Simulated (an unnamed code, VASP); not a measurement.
# Cross-check of ZrO2 (Cubic zirconia) between VASP and the unnamed code, part 3 of 3

Aim: how closely do two programs agree when they are given the same cell, functional and k mesh? The cell is taken from a series of runs on this material, whose earlier steps may have relaxed, scaled, displaced or heated it; both programs get it as it stands.

VASP 6.6.1 and the unnamed code.

So far: Set-up; the unnamed code: zone-centre phonons, LDA, pair 1; VASP: zone-centre phonons, LDA, pair 1.

## (3) VASP: zone-centre phonons, LDA, pair 1 (continued)

Level of this step: LDA; plane waves and PAW (O, Zr_sv) (VASP).

Numbers of over 12 decimals in the logs are rounded to 6 here.

Parts of OUTCAR (step 3):

```text
ion  position               nearest neighbor table
   1  0.250  0.250  0.250-   3 2.17   3 2.17   3 2.17   3 2.17
   2  0.750  0.750  0.750-   3 2.17   3 2.17   3 2.17   3 2.17
   3  0.000  0.000  0.000-   2 2.17   2 2.17   2 2.17   1 2.17   2 2.17   1 2.17   1 2.17   1 2.17

  LATTYP: Found a body centered tetragonal cell.
 ALAT       =     3.5667605474
 C/A-ratio  =     1.3810695174

 Subroutine GETGRP returns: Found 16 space group operations
 (whereof 16 operations were pure point group operations)

The static configuration has the point symmetry D_4h.

 Found     59 irreducible k-points:

   k-points           NKPTS =     59   k-points in BZ     NKDIM =     59   number of bands    NBANDS=     18

   dimension x,y,z NGX =    28 NGY =   28 NGZ =   28
   dimension x,y,z NGXF=    56 NGYF=   56 NGZF=   56

   ENCUT  =  600.0 eV  44.10 Ry    6.64 a.u.   7.04  7.04  7.12*2*pi/ulx,y,z

   NELECT =      24.0000    total number of electrons

 k-points in reciprocal lattice and weights: Automatic mesh
   0.00000000  0.00000000  0.00000000       0.002
   0.12500000  0.00000000  0.00000000       0.016
   0.25000000  0.00000000  0.00000000       0.016
   0.37500000  0.00000000  0.00000000       0.016
   0.50000000  0.00000000  0.00000000       0.008
   0.12500000  0.12500000  0.00000000       0.004
   0.25000000  0.12500000  0.00000000       0.016
   0.37500000  0.12500000  0.00000000       0.016
   0.50000000  0.12500000  0.00000000       0.016
[...]
-0.37500000  0.12500000  0.50000000       0.008
  -0.25000000  0.25000000  0.50000000       0.004

 average (electrostatic) potential at core
       1 -67.1208       2 -67.1208       3 -74.8193

  Total        0.0640943      0.0640943      2.2247793      0.0000000     -0.0000000     -0.0000000
  in kB        3.2773461      3.2773461    113.7601406      0.0000000     -0.0000000     -0.0000000
  external PRESSURE =      40.1049442 kB  Pullay stress =       0.0000000 kB

  energy-cutoff  :      600.00
  volume of cell :       31.33
      direct lattice vectors                 reciprocal lattice vectors
     0.000000000  2.522080570  2.462972134    -0.198249019  0.198249019  0.203006763
     2.522080570  0.000000000  2.462972134     0.198249019 -0.198249019  0.203006763
     2.522080570  2.522080570  0.000000000     0.198249019  0.198249019 -0.203006763

 POSITION                                       TOTAL-FORCE (eV/Angst)
 -----------------------------------------------------------------------------------
      1.26104      1.26104      1.23149        -0.000000     -0.000000     -0.000000
      3.78312      3.78312      3.69446         0.000000      0.000000      0.000000
      0.00000      0.00000      0.00000         0.000000      0.000000      0.000000
 -----------------------------------------------------------------------------------
    total drift:                                0.000000      0.000000      0.000000

 MACROSCOPIC STATIC DIELECTRIC TENSOR (including local field effects in DFT)
 ------------------------------------------------------
           5.860917     0.000000     0.000000
           0.000000     5.860917     0.000000
          -0.000000    -0.000000     5.704033
 ------------------------------------------------------

 PIEZOELECTRIC TENSOR (including local field effects)  for field in x, y, z        (C/m^2)
          XX          YY          ZZ          XY          YZ          ZX
  --------------------------------------------------------------------------------
  x     0.00000     0.00000     0.00000     0.00000     0.00000     0.00000
  y     0.00000     0.00000     0.00000     0.00000     0.00000     0.00000
  z     0.00000     0.00000     0.00000     0.00000     0.00000     0.00000

 BORN EFFECTIVE CHARGES (including local field effects) (in |e|, cummulative output)
 ---------------------------------------------------------------------------------
 ion    1
    1    -2.89985     0.00000     0.00000
    2     0.00000    -2.89985     0.00000
    3     0.00000     0.00000    -2.82581
 ion    2
    1    -2.89985     0.00000     0.00000
    2     0.00000    -2.89985     0.00000
    3     0.00000     0.00000    -2.82581
 ion    3
    1     5.79969     0.00000     0.00000
    2     0.00000     5.79969     0.00000
    3     0.00000     0.00000     5.65161

 Eigenvectors and eigenvalues of the dynamical matrix
 ----------------------------------------------------

   1 f  =   18.611679 THz   116.940627 2PiTHz  620.818782 cm-1    76.971684 meV
             X         Y         Z           dx          dy          dz
      1.261040  1.261040  1.231486    -0.000000    0.000000    0.707107
      3.783121  3.783121  3.694458     0.000000   -0.000000   -0.707107
      0.000000  0.000000  0.000000     0.000000    0.000000    0.000000

   2 f  =   17.402068 THz   109.340416 2PiTHz  580.470495 cm-1    71.969137 meV
             X         Y         Z           dx          dy          dz
      1.261040  1.261040  1.231486    -0.706155    0.036678   -0.000000
      3.783121  3.783121  3.694458     0.706155   -0.036678    0.000000
      0.000000  0.000000  0.000000     0.000000    0.000000    0.000000

   3 f  =   17.402068 THz   109.340416 2PiTHz  580.470495 cm-1    71.969137 meV
             X         Y         Z           dx          dy          dz
      1.261040  1.261040  1.231486     0.036678    0.706155   -0.000000
      3.783121  3.783121  3.694458    -0.036678   -0.706155    0.000000
      0.000000  0.000000  0.000000     0.000000    0.000000    0.000000

   4 f  =    8.449490 THz    53.089708 2PiTHz  281.844632 cm-1    34.944265 meV
             X         Y         Z           dx          dy          dz
      1.261040  1.261040  1.231486     0.608301    0.000000    0.000000
      3.783121  3.783121  3.694458     0.608301    0.000000    0.000000
      0.000000  0.000000  0.000000    -0.509844    0.000000    0.000000

   5 f  =    8.449490 THz    53.089708 2PiTHz  281.844632 cm-1    34.944265 meV
             X         Y         Z           dx          dy          dz
      1.261040  1.261040  1.231486     0.000000    0.608301    0.000000
      3.783121  3.783121  3.694458    -0.000000    0.608301    0.000000
      0.000000  0.000000  0.000000     0.000000   -0.509844    0.000000

   6 f  =    8.424214 THz    52.930900 2PiTHz  281.001546 cm-1    34.839736 meV
             X         Y         Z           dx          dy          dz
      1.261040  1.261040  1.231486     0.000000    0.000000    0.608119
      3.783121  3.783121  3.694458     0.000000    0.000000    0.608119
      0.000000  0.000000  0.000000     0.000000    0.000000   -0.510276

   7 f/i=    0.002417 THz     0.015189 2PiTHz    0.080635 cm-1     0.009997 meV
             X         Y         Z           dx          dy          dz
      1.261040  1.261040  1.231486    -0.360514    0.000000    0.000000
      3.783121  3.783121  3.694458    -0.360514    0.000000    0.000000
      0.000000  0.000000  0.000000    -0.860267    0.000000    0.000000

   8 f/i=    0.002417 THz     0.015189 2PiTHz    0.080635 cm-1     0.009997 meV
             X         Y         Z           dx          dy          dz
      1.261040  1.261040  1.231486    -0.000000    0.360514   -0.000000
      3.783121  3.783121  3.694458    -0.000000    0.360514   -0.000000
      0.000000  0.000000  0.000000     0.000000    0.860267    0.000000

   9 f/i=    0.006649 THz     0.041776 2PiTHz    0.221784 cm-1     0.027498 meV
             X         Y         Z           dx          dy          dz
      1.261040  1.261040  1.231486     0.000000    0.000000   -0.360820
      3.783121  3.783121  3.694458     0.000000    0.000000   -0.360820
      0.000000  0.000000  0.000000     0.000000    0.000000   -0.860010

 MACROSCOPIC STATIC DIELECTRIC TENSOR IONIC CONTRIBUTION
 ------------------------------------------------------
          28.055270     0.000000     0.000000
           0.000000    28.055270    -0.000000
           0.000000    -0.000000    26.775996
 ------------------------------------------------------

 ELASTIC MODULI CONTR FROM IONIC RELAXATION (kBar)
 Direction    XX          YY          ZZ          XY          YZ          ZX
 --------------------------------------------------------------------------------
 XX           0.0000      0.0000      0.0000      0.0000      0.0000      0.0000
 YY           0.0000      0.0000      0.0000      0.0000      0.0000      0.0000
 ZZ           0.0000      0.0000      0.0000      0.0000      0.0000      0.0000
 XY           0.0000      0.0000      0.0000   -383.4147     -0.0000     -0.0000
 YZ           0.0000      0.0000      0.0000     -0.0000   -393.2683      0.0000
 ZX           0.0000      0.0000      0.0000     -0.0000      0.0000   -375.6158
 --------------------------------------------------------------------------------

 PIEZOELECTRIC TENSOR IONIC CONTR  for field in x, y, z        (C/m^2)
          XX          YY          ZZ          XY          YZ          ZX
  --------------------------------------------------------------------------------
  x     0.00000     0.00000     0.00000     0.00000     0.00000     0.00000
  y     0.00000     0.00000     0.00000     0.00000     0.00000     0.00000
  z     0.00000     0.00000     0.00000    -0.00000    -0.00000     0.00000
```

The gap is read on the k-mesh alone, so it is an upper bound where the band edges lie off the mesh. Energies printed during the response cycles are not total energies of the cell.

## (4) Comparison

Known differences besides the potentials themselves: fixed occupations in the unnamed code, narrow Gaussian smearing in VASP; the cutoff is 420 eV in the unnamed code and 600 eV in VASP; VASP's log shows a relativistic correction to its local exchange, the unnamed code's none. Total energies have different zeros and are not compared.

The two programs side by side:

```tsv
quantity	unnamed code	VASP	difference
ε∞ xx	5.85	5.86	-0.20 %
ε∞ yy	5.85	5.86	-0.20 %
ε∞ zz	5.69	5.70	-0.19 %
Born charge of O1 (mean of the diagonal) (e)	-2.88	-2.88	0.00
Born charge of Zr3 (mean of the diagonal) (e)	5.75	5.75	0.00
optical mode 1 (cm⁻¹)	275.6	281.0	-1.93 %
optical mode 2 to 3 (cm⁻¹)	276.1	281.8	-2.05 %
optical mode 4 to 5 (cm⁻¹)	577.9	580.5	-0.45 %
optical mode 6 (cm⁻¹)	618.3	620.8	-0.40 %
```

Modes are paired by rising frequency, not by their patterns, so a pair may set unlike modes beside each other; they are those without the splitting of longitudinal modes.

## (5) the unnamed code: zone-centre phonons, LDA, pair 2

Second derivatives magnify differences that forces hide, and they need a tight electronic threshold. The cell compared in this pair holds 31.54 Å³, against 31.33 Å³ for the pair before.

The cell is taken from a series of runs on this material, whose earlier steps may have relaxed, scaled, displaced or heated it; both programs get it as it stands.

The input, input.yaml:

```yaml
crystal:
  lattice:
    - [0.0, 2.5175659478, 2.4881045026]
    - [2.5175659478, 0.0, 2.4881045026]
    - [2.5175659478, 2.5175659478, 0.0]
  atoms:
    - { symbol: O, position: [0.25, 0.25, 0.25] }
    - { symbol: O, position: [0.75, 0.75, 0.75] }
    - { symbol: Zr, position: [0.0, 0.0, 0.0] }
kpoints:
  mp_grid: { grid: [8, 8, 8] }
hamiltonian:
  xc: lda
  pseudopotentials: { kind: paw, paw: { folder: soft_1 }, xc_functional: pbe }
scf:
  occupations: { method: fixed }
output:
  eigenvalues: true
phonons:
  method: dfpt
  dielectric: true
  rigid_motions: translations
```

Started as:

```bash
dft run input.yaml --threads 4 --pin off --max-ram 10240MiB --backend cpu --events-out ev --progress --plain --runs-dir out
```

The log of the run:

```text
[...]
Crystal: 3 atoms, lattice volume = 31.540 Å³
Basis set: ecut = 420 eV, 609 PW (Γ), exchange–correlation on 48×48×48 points (8 copies of the dense FFT grid, shifted against one another)
Bands: 16, of which v1, the nominal top of the filled ones, is band 12 counted from 1 (11 counted from 0)
Symmetry: 16 space group operations
k-points: 260 of 512 (irreducible under 1 space group operation, time reversal used)
[...]
optical modes at Γ + LO–TO along q̂ = [1.0000, 0.0000, 0.0000]:
      ω (cm⁻¹)  modes    IR ((D/Å)²/amu)
[...]
optical modes at Γ + LO–TO along q̂ = [0.0000, 1.0000, 0.0000]:
      ω (cm⁻¹)  modes    IR ((D/Å)²/amu)
[...]
optical modes at Γ + LO–TO along q̂ = [0.0000, 0.0000, 1.0000]:
      ω (cm⁻¹)  modes    IR ((D/Å)²/amu)
        269.46      2            64.8752
        579.38      2             0.0000
        599.22      1             0.0000
        666.77      1            31.5947
[key lines of the parts left out:]
SCF converged after 9 iterations
Free energy (F): -5193.573861 eV
Fermi energy:    12.562217 eV
```

Wall time 87 s (4 threads of Intel Xeon at 2.50GHz (Skylake/Cascade Lake), shared host); peak memory 0.77 GiB.

## (6) VASP: zone-centre phonons, LDA, pair 2

The same cell, functional (in two slightly different forms) and mesh now go to VASP, with its own data sets.

The input, INCAR:

```
SYSTEM = ZrO2
PREC = Accurate
ENCUT = 600
EDIFF = 1E-08
NELM = 120
ISMEAR = 0
SIGMA = 0.01
LREAL = .FALSE.
ALGO = Normal
GGA = PW92
NBANDS = 18
LASPH = .TRUE.
LORBIT = 11
LWAVE = .FALSE.
LCHARG = .FALSE.
ISIF = 2
IBRION = 8
LEPSILON = .TRUE.
GGA_COMPAT = .FALSE.
EFERMI = MIDGAP
KPAR = 2
```

The input, POSCAR:

```
ZrO2
1.0
    0.0000000000      2.5175659478      2.4881045026
    2.5175659478      0.0000000000      2.4881045026
    2.5175659478      2.5175659478      0.0000000000
O Zr
2 1
Direct
    0.2500000000      0.2500000000      0.2500000000
    0.7500000000      0.7500000000      0.7500000000
    0.0000000000      0.0000000000      0.0000000000
```

The input, KPOINTS:

```
Automatic mesh
0
Gamma
8 8 8
0 0 0
```

The projector-augmented-wave data sets are O and Zr_sv (LDA family, release 64).

Started as:

```bash
mpirun -np 2 vasp_std
```

The log of the run:

```text
[banner, memory and clock lines left out]
running    2 mpi-ranks, on    1 nodes
[...]
[... a notice as in an earlier step ...]

 LDA part: xc-table for (Slater(with rela. corr.)+PW92), standard interpolation
 POSCAR, INCAR and KPOINTS ok, starting setup
[...]
entering main loop
       N       E                     dE             d eps       ncg     rms          rms(c)
DAV:   1     0.203495118617E+03    0.20350E+03   -0.15666E+04  2124   0.154E+03
DAV:   2    -0.272242044567E+02   -0.23072E+03   -0.22389E+03  2582   0.379E+02
DAV:   3    -0.371632848266E+02   -0.99391E+01   -0.98889E+01  2822   0.766E+01
DAV:   4    -0.375030755931E+02   -0.33979E+00   -0.33946E+00  2950   0.109E+01
[...]
DAV:  14    -0.313783249932E+02    0.78469E-07   -0.32339E-07  2706   0.431E-03    0.429E-03
DAV:  15    -0.313783249736E+02    0.19554E-07   -0.55346E-08  2292   0.237E-03    0.448E-04
DAV:  16    -0.313783249730E+02    0.61345E-09   -0.39567E-09  1088   0.524E-04
   1 F= -.31378325E+02 E0= -.31378325E+02  d E =0.000000E+00
[...]
RMM:  32    -0.668611796718E+00   -0.48535E-08   -0.88135E-08  4259   0.811E-06    0.453E-06
 first order change of Fermi-energy   0.14387E-03
 force on displaced ion       3 direction 1 :  -6.599   0.000   0.000
 Born effective charge ion    3 direction 1 :   5.771   0.000   0.000
 Linear response progress:
  Degree of freedom:   4/  4
       N       E                     dE             d eps       ncg     rms          rms(c)
RMM:   1    -0.709677080615E+00   -0.70968E+00    0.18339E+00  2679   0.121E+01
RMM:   2    -0.665260690485E+00    0.44416E-01   -0.95254E-02  3283   0.215E+00    0.207E-01
RMM:   3    -0.667257066854E+00   -0.19964E-02   -0.30795E-02  3736   0.631E-01    0.776E-02
RMM:   4    -0.668963332308E+00   -0.17063E-02   -0.91768E-03  4728   0.272E-01    0.445E-02
[...]
RMM:  16    -0.669243777836E+00   -0.19924E-07   -0.11259E-06  5161   0.313E-04    0.149E-04
RMM:  17    -0.669243781566E+00   -0.37299E-08   -0.11572E-06  5190   0.232E-04    0.160E-04
RMM:  18    -0.669243786015E+00   -0.44483E-08   -0.66412E-07  4578   0.179E-04    0.155E-04
 first order change of Fermi-energy  -0.21011E-03
 force on displaced ion       3 direction 3 :   0.000   0.000  -6.626
 Born effective charge ion    3 direction 3 :   0.000   0.000   5.696
 Born effective charges drift removed
 Linear response finished
```

From OUTCAR (step 6):

```text
  Total        0.0613957      0.0613957      1.1322138      0.0000000     -0.0000000      0.0000000
  in kB        3.1188061      3.1188061     57.5146802      0.0000000     -0.0000000      0.0000000
  external PRESSURE =      21.2507641 kB  Pullay stress =       0.0000000 kB

 POSITION                                       TOTAL-FORCE (eV/Angst)
 -----------------------------------------------------------------------------------
      1.25878      1.25878      1.24405         0.000000      0.000000     -0.000000
      3.77635      3.77635      3.73216         0.000000      0.000000      0.000000
      0.00000      0.00000      0.00000        -0.000000     -0.000000      0.000000
 -----------------------------------------------------------------------------------
    total drift:                                0.000000      0.000000      0.000000

 MACROSCOPIC STATIC DIELECTRIC TENSOR (including local field effects in DFT)
 ------------------------------------------------------
           5.834249     0.000000    -0.000000
           0.000000     5.834249     0.000000
           0.000000    -0.000000     5.754958
 ------------------------------------------------------

 MACROSCOPIC STATIC DIELECTRIC TENSOR IONIC CONTRIBUTION
 ------------------------------------------------------
          28.976484     0.000000    -0.000000
           0.000000    28.976484    -0.000000
          -0.000000    -0.000000    28.151866
 ------------------------------------------------------

[... 1 part as in an earlier step ...]

[... 1 further part left out ...]
```

## (7) Comparison

Compared:

```tsv
quantity	unnamed code	VASP	difference
ε∞ xx	5.82	5.83	-0.19 %
ε∞ yy	5.82	5.83	-0.19 %
ε∞ zz	5.74	5.75	-0.18 %
Born charge of O1 (mean of the diagonal) (e)	-2.87	-2.87	0.00
Born charge of Zr3 (mean of the diagonal) (e)	5.75	5.75	0.00
optical mode 1 to 3 (cm⁻¹)	269.5	275.0	-2.02 %
optical mode 4 to 5 (cm⁻¹)	579.4	581.8	-0.42 %
optical mode 6 (cm⁻¹)	599.2	601.8	-0.42 %
```

Modes are paired by rising frequency, not by their patterns, so a pair may set unlike modes beside each other; they are those without the splitting of longitudinal modes.

## (8) Results

```
r.m.s. difference of the optical zone-centre modes, each program's sorted by frequency (zone-centre phonons, LDA, pair 1) : 4.4 cm⁻¹
difference in optical mode 2 to 3 (zone-centre phonons, LDA, pair 1)                                                      : -2.1 %
r.m.s. difference of the optical zone-centre modes, each program's sorted by frequency (zone-centre phonons, LDA, pair 2) : 4.3 cm⁻¹
difference in optical mode 1 to 3 (zone-centre phonons, LDA, pair 2)                                                      : -2.0 %
```

**Reading.** The r.m.s. difference of the optical zone-centre modes, each program's sorted by frequency is 4.4 cm⁻¹ (zone-centre phonons, LDA, pair 1). Among the rows given in per cent, the largest difference of the zone-centre phonons, LDA, pair 1 pair is in optical mode 2 to 3, -2.1 %. Among the rows given in per cent, the largest difference of the zone-centre phonons, LDA, pair 2 pair is in optical mode 1 to 3, -2.0 %. Such differences can come from data sets, numerical settings and the points named under the comparisons, not from the functional's error against experiment.

[Lines on the potential files, build, host, timing and source positions are cut from VASP's logs without a mark.]

[Logs are printed without paths, hosts, clocks, repeated set-up lines and the standing remarks that a program may print on its own settings, such as how far it seeks lower states.]

[Hosts, paths, dates, database ids (printed as entryN), source tags and the programs' standing remarks are cut or masked in the printed files.]

[VASP runs that did not converge can be left out without a line of their own.]
